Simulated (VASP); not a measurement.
# CaZn2Sb2 (P-3m1) in VASP: further runs, part 3 of 3

VASP 6.6.1. Earlier steps stand in the parts before.

## Step 4: Single point, PBEsol

This run uses another cell than the first one, of 25.50 Å³/atom.

File INCAR:

```
ALGO = Normal
EDIFF = 1E-6
ENCUT = 520
GGA = PS
ISIF = 2
ISMEAR = 0
LASPH = T
LCHARG = F
LREAL = F
LWAVE = F
NBANDS = 30
NELM = 100
PREC = Accurate
SIGMA = 0.1
```

File KPOINTS:

```
k-points
0
Gamma
  6 6 4
```

File POSCAR:

```
CaZn2Sb2
1.0
    4.4410000000      0.0000000000      0.0000000000
   -2.2205000000      3.8460188182      0.0000000000
    0.0000000000      0.0000000000      7.4640000000
Ca Zn Sb
1 2 2
Direct
    0.0000000000      0.0000000000      0.0000000000
    0.3333333333      0.6666666667      0.6307000000
    0.6666666667      0.3333333333      0.3693000000
    0.3333333333      0.6666666667      0.2571000000
    0.6666666667      0.3333333333      0.7429000000
```

Potentials or basis: VASP PAW PBE potentials, release 64 (Ca_sv, Zn, Sb).

On the command line:

```
$ cat potpaw_PBE.64/Ca_sv/POTCAR potpaw_PBE.64/Zn/POTCAR potpaw_PBE.64/Sb/POTCAR > POTCAR
$ mpirun -np 1 vasp_std > vasp.out
```

OUTCAR:

```text
EDIFF = 1E-6
   ENCUT = 520
   GGA = PS
   ISIF = 2
   ISMEAR = 0
   LASPH = T
   LREAL = F
   NELM = 100
   PREC = Accurate

 ion  position               nearest neighbor table
   1  0.000  0.000  0.000-   4 3.20   5 3.20   4 3.20   5 3.20   5 3.20   4 3.20
   2  0.333  0.667  0.631-   5 2.70   5 2.70   5 2.70   4 2.79
   3  0.667  0.333  0.369-   4 2.70   4 2.70   4 2.70   5 2.79
   4  0.333  0.667  0.257-   3 2.70   3 2.70   3 2.70   2 2.79   1 3.20   1 3.20   1 3.20
   5  0.667  0.333  0.743-   2 2.70   2 2.70   2 2.70   3 2.79   1 3.20   1 3.20   1 3.20

  LATTYP: Found a hexagonal cell.
 ALAT       =     4.4410000000
 C/A-ratio  =     1.6807025445

  Lattice vectors:

 A1 = (   4.4410000000,   0.0000000000,   0.0000000000)
 A2 = (  -2.2205000000,   3.8460188182,   0.0000000000)
 A3 = (   0.0000000000,   0.0000000000,   7.4640000000)

Analysis of symmetry for initial positions (statically):
=====================================================================
 Subroutine PRICEL returns:
 Original cell was already a primitive cell.
[... 175 lines left out ...]

 E-fermi :   4.5415     XC(G=0):  -9.6587

 val. band max:        4.4954481468   @ k =   0.0000   0.0000   0.2500
 cond. band min:       4.5476224451   @ k =   0.0000   0.0000   0.5000
 fundamental gap:      0.0521742983
 Fermi energy:         4.5415312590

 k-point     1 :       0.0000    0.0000    0.0000
  band No.  band energies     occupation
      1     -36.8604      2.00000
      2     -17.9912      2.00000
      3     -17.9405      2.00000
      4     -17.9405      2.00000
      5      -6.4083      2.00000
      6      -5.2761      2.00000
[... 781 lines left out ...]
     29       8.8465      0.00000
     30       8.8465      0.00000

------------------------ aborting loop because EDIFF is reached ----------------------------------------

  FORCE on cell =-STRESS in cart. coord.  units (eV):
  Direction    XX          YY          ZZ          XY          YZ          ZX
  --------------------------------------------------------------------------------------
  -------------------------------------------------------------------------------------
  Total       -0.7354763     -0.7354763     -1.3973799      0.0000000      0.0000000     -0.0000000
  in kB       -9.2430529     -9.2430529    -17.5614859      0.0000000      0.0000000     -0.0000000
  external PRESSURE =     -12.0158639 kB  Pullay stress =       0.0000000 kB

 VOLUME and BASIS-vectors are now :
 -----------------------------------------------------------------------------
  energy-cutoff  :      520.00
  volume of cell :      127.49
      direct lattice vectors                 reciprocal lattice vectors
     4.441000000  0.000000000  0.000000000     0.225174510  0.130004564  0.000000000
    -2.220500000  3.846018818  0.000000000     0.000000000  0.260009128  0.000000000
     0.000000000  0.000000000  7.464000000     0.000000000  0.000000000  0.133976420

 POSITION                                       TOTAL-FORCE (eV/Angst)
 -----------------------------------------------------------------------------------
      0.00000      0.00000      0.00000        -0.000000      0.000000      0.000000
     -0.00000      2.56401      4.70754         0.000000     -0.000000      0.009987
      2.22050      1.28201      2.75646        -0.000000      0.000000     -0.009987
     -0.00000      2.56401      1.91899        -0.000000     -0.000000      0.073268
      2.22050      1.28201      5.54501         0.000000      0.000000     -0.073268
 -----------------------------------------------------------------------------------
    total drift:                                0.000000     -0.000000     -0.000000

  FREE ENERGIE OF THE ION-ELECTRON SYSTEM (eV)
  ---------------------------------------------------
  free  energy   TOTEN  =       -16.5633395647 eV

  energy  without entropy=      -16.5619822541  energy(sigma->0) =      -16.56266091
```

OSZICAR:

```text
N       E                     dE             d eps       ncg     rms          rms(c)
DAV:   1     0.300289052393E+03    0.30029E+03   -0.19613E+04  1440   0.155E+03
DAV:   2     0.363871379450E+01   -0.29665E+03   -0.28879E+03  1536   0.359E+02
DAV:   3    -0.164775445393E+02   -0.20116E+02   -0.19807E+02  1752   0.100E+02
DAV:   4    -0.173479990158E+02   -0.87045E+00   -0.86626E+00  2426   0.155E+01
DAV:   5    -0.173594742748E+02   -0.11475E-01   -0.11471E-01  1758   0.162E+00    0.629E+00
DAV:   6    -0.165908096471E+02    0.76866E+00   -0.37928E+00  1876   0.310E+01    0.475E+00
DAV:   7    -0.165693033864E+02    0.21506E-01   -0.65134E-01  1650   0.661E+00    0.250E+00
DAV:   8    -0.165639684229E+02    0.53350E-02   -0.34127E-02  1976   0.148E+00    0.632E-01
DAV:   9    -0.165632930979E+02    0.67533E-03   -0.56584E-03  1920   0.100E+00    0.916E-02
DAV:  10    -0.165632764068E+02    0.16691E-04   -0.91775E-04  1880   0.272E-01    0.470E-02
DAV:  11    -0.165633372161E+02   -0.60809E-04   -0.23744E-04  1680   0.794E-02    0.177E-02
DAV:  12    -0.165633402890E+02   -0.30729E-05   -0.20082E-05  1970   0.330E-02    0.116E-02
DAV:  13    -0.165633394112E+02    0.87773E-06   -0.13914E-05  1498   0.173E-02    0.259E-03
DAV:  14    -0.165633395647E+02   -0.15349E-06   -0.18115E-06  1492   0.817E-03
   1 F= -.16563340E+02 E0= -.16562661E+02  d E =-.135731E-02
```

stdout:

```text
POSCAR found type information on POSCAR CaZnSb
 POSCAR found :  3 types and       5 ions
 scaLAPACK will be used
 -----------------------------------------------------------------------------
|                                                                             |
|                                                                             |
|     You enforced a specific xc type in the INCAR file but a different       |
|     I HOPE YOU KNOW WHAT YOU ARE DOING!                                     |
|                                                                             |
 -----------------------------------------------------------------------------

 LDA part: xc-table for (Slater+PW92), standard interpolation
 POSCAR, INCAR and KPOINTS ok, starting setup
 FFT: planning ... GRIDC
 FFT: planning ... GRID_SOFT
 FFT: planning ... GRID
 WAVECAR not read
 entering main loop
```

Wall time 41 s (1 thread of Intel Xeon 6975P-C (Granite Rapids), shared host); peak memory 0.31 GiB.

Results:

| Item | Value |
| --- | --- |
| Free energy | -16.5633 eV |
| Pressure | -1.2 GPa |
| Largest force | 0.073 eV/Å |
| Band gap on the k mesh | zero (bands 22 and 23 overlap by 0.21 eV) |

Forces in eV/Å, atoms in the order of the input:
```
Ca   0.000  0.000  0.000
Zn   0.000  0.000  0.010
Zn   0.000  0.000 -0.010
Sb   0.000  0.000  0.073
Sb   0.000  0.000 -0.073
```

Levels at points of the mesh, in eV from the Fermi level:
```csv
k point,band 18,band 19,band 20,band 21,band 22,band 23,band 24,band 25,band 26,band 27
"(0.00, 0.00, 0.00)",-1.28,-1.28,-0.15,0.12,0.16,0.16,1.24,1.75,2.10,2.10
"(0.50, 0.00, 0.00)",-4.67,-3.16,-2.33,-2.25,-1.36,0.17,2.12,2.18,3.50,3.56
"(0.00, 0.00, 0.50)",-2.37,-0.75,-0.75,-0.71,-0.71,0.01,1.55,2.12,2.12,2.97
"(0.50, 0.00, 0.50)",-5.23,-2.49,-2.40,-1.24,-1.23,0.81,0.86,1.34,1.66,2.93
```

Caveat: semilocal functionals underestimate gaps, and a narrow one can read as zero; the PAW data sets were made with another functional, which shifts forces and pressure a little; spin-orbit coupling is left out, which moves the levels of the heavy elements.

## Step 5: Summary

| task | cell | k mesh | cutoff (eV) | smearing | gap on the mesh (eV) | pressure (GPa) | largest force (eV/Å) |
| --- | --- | --- | --- | --- | --- | --- | --- |
| single point | a = 4.412, b = 4.412, c = 7.340 Å, angles 90.0, 90.0, 120.0°, 5 atoms, atomic positions A | 9 × 9 × 6 | 520 | methfessel-paxton 0.2 eV | none | 0.2 | 0.01 |
| relaxation of cell and atoms | relaxed from a = 4.441, b = 4.441, c = 7.464 Å, angles 90.0, 90.0, 120.0°, 5 atoms, atomic positions B | 9 × 9 × 6 | 600 | methfessel-paxton 0.2 eV | none | 0.0 | - |
| single point | a = 4.441, b = 4.441, c = 7.464 Å, angles 90.0, 90.0, 120.0°, 5 atoms, atomic positions B | 6 × 6 × 4 | 520 | gaussian 0.1 eV | none | -1.2 | 0.07 |

Alike in all rows: level PBEsol; potentials or basis VASP PAW PBE potentials, release 64 (Ca_sv, Zn, Sb); no spin polarisation.

Caveats: semilocal functionals underestimate gaps, and a narrow one can read as zero; the PAW data sets were made with another functional, which shifts forces and pressure a little; spin-orbit coupling is left out, which moves the levels of the heavy elements.

Absolute energies hang on the potentials; compare differences alone.

The gap in the log of VASP goes by the Fermi energy; the results here count the filled bands.